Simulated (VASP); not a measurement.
Wanted: the native input for a VASP 6.6.1 run.

| Quantity | Value |
| --- | --- |
| Task | electric field gradients |
| Functional | PBEsol |
| Potentials or basis | VASP PAW PBE potentials, release 64 (La, In_d) |
| Cutoff | 520 eV |
| k mesh | 7 × 7 × 7 |
| Occupations | fermi-dirac, width 0.05 eV |
| Spin | no spin polarisation |
| Dipole correction | no |
| Further INCAR settings | ALGO = Normal; EDIFF = 1e-08; NBANDS = 31 |

The structure of La3In lies in POSCAR:

```
La3In
1.0
    5.0854000000     -0.0508540000     -0.0508540000
   -0.0508540000      5.0854000000     -0.0508540000
   -0.0508540000     -0.0508540000      5.0854000000
La In
3 1
Direct
    0.0000000000      0.5000000000      0.5000000000
    0.5000000000      0.0000000000      0.5000000000
    0.5000000000      0.5000000000      0.0000000000
    0.0000000000      0.0000000000      0.0000000000
```

This cell differs from its parent crystal: equal xy, yz and zx shear strains of -2 %.

One way to write it, as run:

INCAR

```
SYSTEM = La3In
PREC = Accurate ; ENCUT = 520
EDIFF = 1E-8 ; ISMEAR = -1
SIGMA = 0.05 ; LREAL = .False.
LASPH = .True. ; NELM = 60
ALGO = Normal ; ISIF = 2
LWAVE = .False. ; LCHARG = .False.
GGA = PS ; LEFG = .True.
NBANDS = 31
```

KPOINTS

```
Automatic mesh
0
Gamma
  7 7 7
  0 0 0
```

Potentials or basis: VASP PAW PBE potentials, release 64 (La, In_d).

Run with:

```sh
$ cat potpaw_PBE.64/La/POTCAR potpaw_PBE.64/In_d/POTCAR > POTCAR
$ mpirun -np 1 vasp_std > vasp.out
```

Results of the run:

```json
{
 "Pressure": "-2.6 GPa",
 "Band gap on the k mesh": "zero (bands 23 and 24 overlap by 0.90 eV)",
 "Largest electric field gradient by atom": "La +133.0; In -8.8 V/Å²"
}
```

Caveat: the cell differs from its parent crystal (equal xy, yz and zx shear strains of -2 %); without QUAD_EFG the Cq values of the log hold for a quadrupole moment of 1 mb, not for the nuclei; the PAW data sets were made with another functional, which shifts forces and pressure a little; spin-orbit coupling is left out, which moves the levels of the heavy elements.

Run time: 4.4 min on 1 thread of Intel(R) Xeon(R) Platinum 8488C (Sapphire Rapids), with other jobs on the host, peak memory 0.36 GiB.
